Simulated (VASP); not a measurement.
## Li2O: energy above the lowest point, EXX+RPA against volume, fitted and tested on a withheld row

System: Li2O, 1 O and 2 Li in the cell, space group Fm-3m. From the study “RPA total energies of Li2O”.

Method: exact exchange and RPA correlation on PBE orbitals, beside r2SCAN, beside HSE06; plane waves and PAW (VASP 6.6.1). PBE puts the volume 1.3 % below EXX+RPA, at roughly 1/14 of its cost. r2SCAN puts the volume 4.3 % below EXX+RPA, at roughly 1/7 of its cost. HSE06 puts the volume 4.8 % below EXX+RPA, at roughly 1/5 of its cost. Exact exchange and correlation are taken on one coarse mesh and aren't self-consistent; the correlation energy is extrapolated in the response cutoff by the program, which at the first volume adds -552 meV an atom to the value at the highest cutoff and varies with the volume; a small fit error says nothing about that part. NBANDS follows the largest plane-wave count of any k point, which rises in steps with the volume.

Results; the value marked ? is withheld:

```csv
volume (Å³/atom),"energy above the lowest point, EXX+RPA (meV/atom)"
7.6745,21.89
7.9194,?
8.1644,2.72
8.4093,0.00
8.6542,1.20
```

Q: Fit the rows given and predict the energy above the lowest point, EXX+RPA at volume = 7.9194 Å³/atom.

**Law.** Energy against volume follows the Birch–Murnaghan form, which is a polynomial in the Eulerian strain: second order (which fixes B′ at 4), a parabola in t = (V/8.1644)^(−2/3) − 1. In symbols, E = c0 + c1 t + c2 t², with energy above the lowest point, EXX+RPA in meV/atom.

**Fit.** Least squares on 4 rows gives c0 = 2.6926, c1 = 237.315 and c2 = 5190.47.

| volume (Å³/atom) | t | computed | fit | computed − fit |
| --- | --- | --- | --- | --- |
| 7.6745 | 0.042116 | 21.89 | 21.894 | -0.004 |
| 8.1644 | 0 | 2.72 | 2.693 | 0.027 |
| 8.4093 | -0.01951 | 0.00 | 0.038 | -0.038 |
| 8.6542 | -0.038096 | 1.20 | 1.185 | 0.015 |

The slope vanishes at t = -0.02286, so the minimum lies at V = 8.1644 × (1 + t)^(−3/2) = 8.453 Å³/atom. There B = V d²E/dV² = (4/9)(1 + t)² (d²E/dt²) / V = 83.5 GPa.

**Prediction.** At volume = 7.9194 Å³/atom, t = 0.02052, so the law predicts 9.748 meV/atom. The computed value is 9.42 meV/atom, 0.328 below the prediction. The row lies between fitted rows, so this is an interpolation.

Measured cost of this study's runs, whether or not they are used above (VASP, PBE, Li2O, 3 atoms, k-mesh 4×4×4, cutoff 560 eV), all on 8 MPI ranks of Intel Xeon 6975P-C (Granite Rapids), shared host:

| run | bands | screening cutoff | runs | wall time |
| --- | --- | --- | --- | --- |
| SCF | – | – | 10 | 2.6 to 7 s each |
| empty bands | – | – | 5 | 3.8 to 18 s each |
| ALGO = ACFDT | 696 | 200 eV | 1 | 28 s |
| ALGO = ACFDT | 720 | 200 eV | 1 | 29 s |
| ALGO = ACFDT | 752 | 200 eV | 1 | 33 s |
| ALGO = ACFDT | 768 | 200 eV | 1 | 58 s |
| ALGO = ACFDT | 816 | 200 eV | 1 | 34 s |

Each time is that of one step. Some steps read the files of earlier runs, which need not all be listed here.

[Lines on the potential files, build, host, timing and source positions are cut from VASP's logs without a mark.]

[Logs are printed without paths, hosts, clocks, repeated set-up lines and the standing remarks that a program may print on its own settings, such as how far it seeks lower states.]

[Hosts, paths, dates, database ids (printed as entryN), source tags and the programs' standing remarks are cut or masked in the printed files.]

[Pressures printed for these runs are not shown converged in the cutoff: they can be off by several GPa and have the wrong sign.]
